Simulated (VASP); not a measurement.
# RbIO3: single point with LDA

RbIO3:

```
CELL_PARAMETERS angstrom
2.92079 1.68632 3.12330
-2.92079 1.68632 3.12330
0.00000 -3.37264 3.12330
ATOMIC_POSITIONS crystal
Rb 0.51564 0.51564 0.51564
I 0.00105 0.00105 0.00105
O 0.03653 0.60194 0.03653
O 0.03653 0.03653 0.60194
O 0.60194 0.03653 0.03653
```

The cell comes from a database or a generator and needn't be the stable form of this composition.

```json
{"Program": "VASP 6.6.1", "Task": "single point", "Functional": "LDA", "Potentials or basis": "VASP PAW LDA potentials, release 64 (Rb_sv, I, O)", "Cutoff": "520 eV", "k mesh": "6 × 6 × 6", "Occupations": "gaussian, width 0.05 eV", "Spin": "no spin polarisation", "Dipole correction": "no", "Further INCAR settings": "ALGO = Normal; EDIFF = 1e-07; NBANDS = 25"}
```

| Property | Result |
| --- | --- |
| Pressure | 1.7 GPa |
| Largest force | 1.829 eV/Å |
| Band gap on the k mesh | 2.58 eV, direct |

Forces in eV/Å, atoms in the order of the input:
```
Rb   0.000  0.000 -0.230
I    0.000  0.000 -0.861
O    1.553 -0.896  0.364
O    0.000  1.793  0.364
O   -1.553 -0.896  0.364
```

Stress tensor (GPa, compression positive):
```
 6.83  0.00  0.00
 0.00  6.83  0.00
 0.00  0.00 -8.52
```

Levels at points of the mesh, in eV from the valence-band top:
```tsv
k point	band 13	band 14	band 15	band 16	band 17	band 18	band 19	band 20	band 21	band 22
(0.00, 0.00, 0.00)	-1.50	-1.45	-0.20	-0.20	-0.20	5.68	6.03	6.03	7.19	7.19
(0.50, 0.00, 0.00)	-1.56	-1.10	-0.85	-0.50	-0.31	3.93	5.54	7.70	8.36	8.63
(0.50, 0.50, 0.00)	-1.70	-0.85	-0.54	-0.45	-0.04	3.13	4.08	7.34	8.36	8.68
(0.50, 0.50, 0.50)	-1.75	-0.18	-0.18	-0.11	0.00	2.58	2.58	5.78	8.76	10.19
```

Wall time 58 s on 1 thread of Intel(R) Xeon(R) Platinum 8488C (Sapphire Rapids) (shared host), peak memory 0.21 GiB.

Caveat: spin-orbit coupling is left out, which moves the levels of the heavy elements; forces of over 1 eV/Å show positions far from the minimum, so gaps and moduli don't describe the material at rest. A k mesh can miss the band edges.
